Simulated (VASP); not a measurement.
# Driving VASP from ASE on CoPdO2, part 2 of 5

Do ASE scripts that read CoPdO2 from different structure formats give one answer, and do several routes find one equilibrium volume? All runs use PBEsol. Left out of this account: 1 further run (self-consistent run: a reference on another mesh). The start is a computed cell from the Materials Project.

VASP 6.6.1, plane waves and PAW; the level of theory is named at each step.

Still holding for the runs below: Oxides and halides of Co are often magnetic insulators, and a metal at this level, without U or exact exchange, may be an artefact.

So far. Step 2 (Total energy, forces and stress (PBEsol, through ASE)): The pressure is -10.25 GPa and the largest force 0.225 eV/Å, so the cell is not at a minimum at these settings.

### Step 3. Total energy, forces and stress (PBEsol, through ASE), try 2

This step: PBEsol, spin-polarised from a ferromagnetic start; plane waves and PAW (Co, Pd, O) (VASP 6.6.1).

System of this step: CoPdO2. It takes space group R-3m (No. 166, trigonal). The conventional cell has a = 2.863 Å, b = 2.863 Å, c = 17.873 Å, α = 90.00°, β = 90.00°, γ = 120.00°. Nearest to Co lie 6 O at 1.92 Å. Pd has 2 O at 2.01 Å nearest. Nearest to O lie 3 Co at 1.92 Å and 1 Pd at 2.01 Å. Farther neighbours and most contacts between anions are not listed.

The single point through ASE, with the structure read from a CIF with its space group. The file expands to the conventional cell of 12 atoms, on a 9×9×2 mesh.

run.py

```python
import numpy as np
from ase.calculators.vasp import Vasp
from ase.io import read
from ase.dft.bandgap import bandgap

atoms = read('CoPdO2.cif')

calc = Vasp(
    xc='pbesol',
    pp='PBE',
    prec='Accurate',
    encut=520,
    ediff=1e-06,
    nelm=100,
    ismear=-1,
    sigma=0.05,
    lreal=False,
    algo='Normal',
    nbands=68,
    ispin=2,
    lasph=True,
    lmaxmix=4,
    lorbit=11,
    lwave=False,
    lcharg=False,
    kpar=4,
    isif=2,
    pp_version='64',
    setups={'Co': '', 'Pd': '', 'O': ''},
    kpts=(9, 9, 2),
    gamma=True,
    txt='vasp.out',
    magmom=[2.0, 2.0, 2.0, 0.0, 0.0, 0.0, 0.0, 0.0, 0.0, 0.0, 0.0, 0.0],
)
atoms.calc = calc

print("energy (eV):", round(atoms.get_potential_energy(), 6))
print("Fermi level (eV):", round(calc.get_fermi_level(), 4))
print("forces (eV/A):")
print(np.round(atoms.get_forces(), 4))
print("stress (GPa, Voigt, tension positive):", np.round(atoms.get_stress() * 160.21766, 3))
print("magnetic moment (muB):", round(atoms.get_magnetic_moment(), 3))
gap, p1, p2 = bandgap(calc, direct=False)
print("gap on the mesh (eV):", round(gap, 4))
```

CoPdO2.cif

```cif
data_CoPdO2
_cell_length_a 2.86337981
_cell_length_b 2.86337981
_cell_length_c 17.87331473
_cell_angle_alpha 90.00000000
_cell_angle_beta 90.00000000
_cell_angle_gamma 120.00000000
_space_group_name_H-M_alt 'R-3m'
_space_group_name_Hall '-R 3 2"'
_space_group_IT_number 166
loop_
_space_group_symop_operation_xyz
'x,y,z'
'-x,-y,-z'
'-y,x-y,z'
'y,-x+y,-z'
'-x+y,-x,z'
'x-y,x,-z'
'y,x,-z'
'-y,-x,z'
'x-y,-y,-z'
'-x+y,y,z'
'-x,-x+y,-z'
'x,x-y,z'
'x+2/3,y+1/3,z+1/3'
'-x+2/3,-y+1/3,-z+1/3'
'-y+2/3,x-y+1/3,z+1/3'
'y+2/3,-x+y+1/3,-z+1/3'
'-x+y+2/3,-x+1/3,z+1/3'
'x-y+2/3,x+1/3,-z+1/3'
'y+2/3,x+1/3,-z+1/3'
'-y+2/3,-x+1/3,z+1/3'
'x-y+2/3,-y+1/3,-z+1/3'
'-x+y+2/3,y+1/3,z+1/3'
'-x+2/3,-x+y+1/3,-z+1/3'
'x+2/3,x-y+1/3,z+1/3'
'x+1/3,y+2/3,z+2/3'
'-x+1/3,-y+2/3,-z+2/3'
'-y+1/3,x-y+2/3,z+2/3'
'y+1/3,-x+y+2/3,-z+2/3'
'-x+y+1/3,-x+2/3,z+2/3'
'x-y+1/3,x+2/3,-z+2/3'
'y+1/3,x+2/3,-z+2/3'
'-y+1/3,-x+2/3,z+2/3'
'x-y+1/3,-y+2/3,-z+2/3'
'-x+y+1/3,y+2/3,z+2/3'
'-x+1/3,-x+y+2/3,-z+2/3'
'x+1/3,x-y+2/3,z+2/3'
loop_
_atom_site_label
_atom_site_type_symbol
_atom_site_symmetry_multiplicity
_atom_site_Wyckoff_symbol
_atom_site_fract_x
_atom_site_fract_y
_atom_site_fract_z
_atom_site_occupancy
Co1 Co 3 b 0.3333333333 0.6666666667 0.1666666667 1
Pd1 Pd 3 a 0.0000000000 0.0000000000 0.0000000000 1
O1 O 6 c 0.6666666667 0.3333333333 0.2208573333 1
```

The projector-augmented-wave data sets are Co, Pd and O (PBE family, release 64).

Run with:

```sh
export ASE_VASP_COMMAND="mpirun -np 4 vasp_std"
python run.py
```

What it wrote:

```text
energy (eV): -83.127757
Fermi level (eV): 7.4118
forces (eV/A):
[[-0.     -0.     -0.    ]
 [-0.     -0.     -0.    ]
 [-0.     -0.     -0.    ]
 [-0.     -0.     -0.    ]
 [-0.     -0.     -0.    ]
 [-0.     -0.     -0.    ]
 [-0.     -0.     -0.2095]
 [ 0.     -0.      0.2095]
 [-0.     -0.     -0.2095]
 [ 0.     -0.      0.2095]
 [-0.      0.     -0.2095]
 [ 0.      0.      0.2095]]
stress (GPa, Voigt, tension positive): [ 9.973  9.973 11.627 -0.    -0.     0.   ]
magnetic moment (muB): -0.0
gap on the mesh (eV): 0.0
```

It took 5.4 min on 4 MPI ranks of AMD EPYC 7R43, shared host; peak memory 2 GiB.

The INCAR that ASE wrote:

```
ENCUT = 520.000000
SIGMA = 0.050000
EDIFF = 1.00e-06
ALGO = Normal
GGA = PS
PREC = Accurate
ISIF = 2
ISMEAR = -1
ISPIN = 2
KPAR = 4
LMAXMIX = 4
LORBIT = 11
NBANDS = 68
NELM = 100
MAGMOM = 3*2.0000 9*0.0000
LASPH = .TRUE.
LCHARG = .FALSE.
LWAVE = .FALSE.
LREAL = .FALSE.
```

ASE turned this into the KPOINTS:

```
KPOINTS created by Atomic Simulation Environment
0
Gamma
9 9 2
0 0 0
```

VASP's own log, vasp.out:

```text
[banner, memory and clock lines left out]
running    4 mpi-ranks, on    1 nodes
 distrk:  each k-point on    1 cores,    4 groups
 distr:  one band on    1 cores,    1 groups

 POSCAR found type information on POSCAR CoPdO
 POSCAR found :  3 types and      12 ions
 [... a notice as in an earlier step ...]

 LDA part: xc-table for (Slater+PW92), standard interpolation
 POSCAR, INCAR and KPOINTS ok, starting setup
 FFT: planning ... GRIDC
 FFT: planning ... GRID_SOFT
 FFT: planning ... GRID
 WAVECAR not read
 entering main loop
       N       E                     dE             d eps       ncg     rms          rms(c)
DAV:   1     0.101261953458E+04    0.10126E+04   -0.41747E+04  6528   0.154E+03
DAV:   2     0.373374501952E+02   -0.97528E+03   -0.87322E+03  6912   0.416E+02
DAV:   3    -0.937310732834E+02   -0.13107E+03   -0.12186E+03  6868   0.164E+02
DAV:   4    -0.995363895921E+02   -0.58053E+01   -0.57102E+01  7512   0.364E+01
DAV:   5    -0.996828610219E+02   -0.14647E+00   -0.14623E+00  7860   0.581E+00    0.505E+01
DAV:   6    -0.180885092027E+03   -0.81202E+02   -0.21899E+02  9368   0.165E+02    0.133E+02
DAV:   7    -0.140212714907E+03    0.40672E+02   -0.36179E+01  8496   0.471E+01    0.103E+02
DAV:   8    -0.934092901191E+02    0.46803E+02   -0.14081E+02  8988   0.185E+02    0.392E+01
DAV:   9    -0.934631963244E+02   -0.53906E-01   -0.21103E+01  7352   0.172E+01    0.340E+01
DAV:  10    -0.854444763186E+02    0.80187E+01   -0.50578E+00  9664   0.245E+01    0.180E+01
DAV:  11    -0.830453624068E+02    0.23991E+01   -0.22859E+00  9236   0.146E+01    0.930E+00
DAV:  12    -0.832101312066E+02   -0.16477E+00   -0.26399E-01  7776   0.320E+00    0.106E+01
DAV:  13    -0.831621230014E+02    0.48008E-01   -0.41928E-02  9044   0.229E+00    0.903E+00
DAV:  14    -0.830402021114E+02    0.12192E+00   -0.17436E-01  9840   0.396E+00    0.468E+00
DAV:  15    -0.830914809322E+02   -0.51279E-01   -0.10895E-01  8532   0.226E+00    0.275E+00
DAV:  16    -0.831251194332E+02   -0.33639E-01   -0.70851E-02  9284   0.224E+00    0.169E+00
DAV:  17    -0.831421516291E+02   -0.17032E-01   -0.29309E-02  9812   0.173E+00    0.105E+00
DAV:  18    -0.831460454198E+02   -0.38938E-02   -0.14852E-02  8124   0.796E-01    0.839E-01
DAV:  19    -0.831432943209E+02    0.27511E-02   -0.22557E-03  9656   0.464E-01    0.642E-01
DAV:  20    -0.831424935366E+02    0.80078E-03   -0.29553E-04 10092   0.153E-01    0.529E-01
DAV:  21    -0.831415494276E+02    0.94411E-03   -0.29006E-04 10528   0.229E-01    0.354E-01
DAV:  22    -0.831413066475E+02    0.24278E-03   -0.21178E-04 10260   0.124E-01    0.252E-01
DAV:  23    -0.831410627333E+02    0.24391E-03   -0.12456E-04 10396   0.146E-01    0.153E-01
DAV:  24    -0.831408986850E+02    0.16405E-03   -0.89446E-05  9252   0.943E-02    0.997E-02
DAV:  25    -0.831408618977E+02    0.36787E-04   -0.86703E-05 10112   0.111E-01    0.488E-02
DAV:  26    -0.831408612467E+02    0.65107E-06   -0.29964E-05  9504   0.384E-02    0.366E-02
DAV:  27    -0.831408606119E+02    0.63481E-06   -0.15934E-05  9792   0.388E-02    0.212E-02
DAV:  28    -0.831408607805E+02   -0.16866E-06   -0.23194E-06  4940   0.170E-02
   1 F= -.83140861E+02 E0= -.83127757E+02  d E =-.262068E-01  mag=    -0.0009
```

From OUTCAR (step 3):

```text
  LATTYP: Found a hexagonal cell.
 ALAT       =     2.8633798100
 C/A-ratio  =     6.2420342099

The static configuration has the point symmetry D_3d.

 Found     24 irreducible k-points:

   k-points           NKPTS =     24   k-points in BZ     NKDIM =     24   number of bands    NBANDS=     68

   dimension x,y,z NGX =    24 NGY =   24 NGZ =  140
   dimension x,y,z NGXF=    48 NGYF=   48 NGZF=  280

   ENCUT  =  520.0 eV  38.22 Ry    6.18 a.u.   5.32  5.32 33.23*2*pi/ulx,y,z

   NELECT =      93.0000    total number of electrons

 E-fermi :   7.4118

 spin component 1
 k-point     1 :       0.0000    0.0000    0.0000
  band No.  band energies     occupation
    ...
     44       6.3909      1.00000
     45       6.3909      1.00000
     46       6.4219      1.00000
     47       6.8127      0.99999
     48       6.8128      0.99999
     49       9.1257      0.00000
     50       9.1257      0.00000
     51       9.1257      0.00000
     52       9.1257      0.00000
     53       9.3387      0.00000
    ...

 k-point     2 :       0.1111    0.0000    0.0000
  band No.  band energies     occupation
    ...
     44       6.4136      1.00000
     45       6.4641      1.00000
     46       6.6368      1.00000
     47       6.8490      0.99999
     48       6.9056      0.99996
     49       8.7183      0.00000
     50       8.8748      0.00000
     51       8.9957      0.00000
     52       9.0317      0.00000
     53       9.1102      0.00000
    ...

 k-point     3 :       0.2222   -0.0000    0.0000
  band No.  band energies     occupation
    ...
     44       6.5787      1.00000
     45       6.6238      1.00000
     46       6.8005      1.00000
     47       6.8506      0.99999
     48       6.9892      0.99979
     49       7.9918      0.00001
     50       8.4552      0.00000
     51       8.4878      0.00000
     52       8.8390      0.00000
     53       9.0635      0.00000
    ...

 k-point     4 :       0.3333   -0.0000    0.0000
  band No.  band energies     occupation
    ...
     44       6.6469      1.00000
     45       6.7382      1.00000
     46       6.7470      1.00000
     47       6.8499      0.99999
     48       6.8598      0.99998
     49       7.6867      0.00407
     50       8.2113      0.00000
     51       8.3408      0.00000
     52       8.8561      0.00000
     53       9.0046      0.00000
    ...

  Total       -7.8994138     -7.8994138     -9.2100967     -0.0000000      0.0000000      0.0000000
  in kB      -99.7267798    -99.7267798   -116.2736008     -0.0000000      0.0000000      0.0000000
  external PRESSURE =    -105.2423868 kB  Pullay stress =       0.0000000 kB

  energy-cutoff  :      520.00
  volume of cell :      126.91
      direct lattice vectors                 reciprocal lattice vectors
     2.863379810  0.000000000  0.000000000     0.349237637  0.201632444  0.000000000
    -1.431689905  2.479759656  0.000000000     0.000000000  0.403264888  0.000000000
     0.000000000  0.000000000 17.873314730     0.000000000  0.000000000  0.055949331

 POSITION                                       TOTAL-FORCE (eV/Angst)
 -----------------------------------------------------------------------------------
     -0.00000      1.65317      2.97889        -0.000000     -0.000000     -0.000000
      1.43169      0.82659     14.89443        -0.000000     -0.000000     -0.000000
      2.86338      0.00000      8.93666        -0.000000     -0.000000     -0.000000
      0.00000      0.00000      0.00000        -0.000000     -0.000000     -0.000000
      1.43169      0.82659      5.95777        -0.000000     -0.000000     -0.000000
      0.00000      1.65317     11.91554        -0.000000     -0.000000     -0.000000
      1.43169      0.82659      3.94745        -0.000000     -0.000000     -0.209500
     -0.00000      1.65317     13.92586         0.000000     -0.000000      0.209500
      0.00000      1.65317      9.90522        -0.000000     -0.000000     -0.209500
      2.86338      0.00000      2.01032         0.000000     -0.000000      0.209500
     -1.43169      2.47976     15.86300        -0.000000      0.000000     -0.209500
      1.43169      0.82659      7.96809         0.000000      0.000000      0.209500
 -----------------------------------------------------------------------------------
    total drift:                               -0.000000      0.000000     -0.000000

  FREE ENERGIE OF THE ION-ELECTRON SYSTEM (eV)
  ---------------------------------------------------
  free  energy   TOTEN  =       -83.1408607805 eV

  energy  without entropy=      -83.1146540285  energy(sigma->0) =      -83.12775740

 total charge
# of ion       s       p       d       tot
------------------------------------------
    1        0.422   0.639   7.316   8.378
    2        0.422   0.639   7.316   8.378
    3        0.422   0.639   7.316   8.378
    4        0.457   0.449   8.434   9.340
    5        0.457   0.449   8.434   9.340
    6        0.457   0.449   8.434   9.340
    7        1.555   3.404   0.000   4.959
    8        1.555   3.404   0.000   4.959
    9        1.555   3.404   0.000   4.959
   10        1.555   3.404   0.000   4.959
   11        1.555   3.404   0.000   4.959
   12        1.555   3.404   0.000   4.959
--------------------------------------------------
tot         11.966  23.688  47.250  82.904

 magnetization (x)
# of ion       s       p       d       tot
------------------------------------------
    1        0.000   0.000  -0.000  -0.000
    2        0.000   0.000  -0.000  -0.000
    3        0.000   0.000  -0.000  -0.000
    4        0.000  -0.000  -0.000  -0.000
    5        0.000  -0.000  -0.000  -0.000
    6        0.000  -0.000  -0.000  -0.000
    7       -0.000   0.000   0.000   0.000
    8       -0.000   0.000   0.000   0.000
    9       -0.000   0.000   0.000   0.000
   10       -0.000   0.000   0.000   0.000
   11       -0.000   0.000   0.000   0.000
   12       -0.000   0.000   0.000   0.000
--------------------------------------------------
tot         -0.000   0.000  -0.000  -0.000

[... 1 part as in an earlier step ...]

[... 11 further parts left out ...]
```

At this level the cell is under a tension of 10.5 GPa, so at these settings it is away from equilibrium.

This step gave:

| Item | Value |
| --- | --- |
| electronic steps | 28 |
| electrons | 93 |
| bands | 68 |
| irreducible k points | 24 |
| free energy (TOTEN) | -83.1409 eV |
| energy at zero smearing | -83.1278 eV |
| Fermi energy | 7.412 eV |
| pressure | -10.52 GPa |
| moment of the cell, from the last line of the log | 0 μB |

The spin moment in the PAW sphere vanishes on all atoms.

Force by atom:

| atom | x (eV/Å) | y (eV/Å) | z (eV/Å) | size |
| --- | --- | --- | --- | --- |
| Co1 | 0.000 | 0.000 | 0.000 | 0.000 |
| Co2 | 0.000 | 0.000 | 0.000 | 0.000 |
| Co3 | 0.000 | 0.000 | 0.000 | 0.000 |
| Pd4 | 0.000 | 0.000 | 0.000 | 0.000 |
| Pd5 | 0.000 | 0.000 | 0.000 | 0.000 |
| Pd6 | 0.000 | 0.000 | 0.000 | 0.000 |
| O7 | 0.000 | 0.000 | -0.209 | 0.209 |
| O8 | 0.000 | 0.000 | 0.209 | 0.209 |
| O9 | 0.000 | 0.000 | -0.209 | 0.209 |
| O10 | 0.000 | 0.000 | 0.209 | 0.209 |
| O11 | 0.000 | 0.000 | -0.209 | 0.209 |
| O12 | 0.000 | 0.000 | 0.209 | 0.209 |

The energy lies -4.85 meV an atom from the first script, since this cell and mesh sample the zone at other points.

(Continued in part 3 of 5.)

[Lines on the potential files, build, host, timing and source positions are cut from VASP's logs without a mark.]

[Logs are printed without paths, hosts, clocks, repeated set-up lines and the standing remarks that a program may print on its own settings, such as how far it seeks lower states.]

[Hosts, paths, dates, database ids (printed as entryN), source tags and the programs' standing remarks are cut or masked in the printed files.]

[A measured line is paired with the nearest computed mode of its activity, which favours agreement.]

[In band tables of VASP the shares of atoms and orbitals are scaled to a sum of 1 inside the atoms' spheres.]
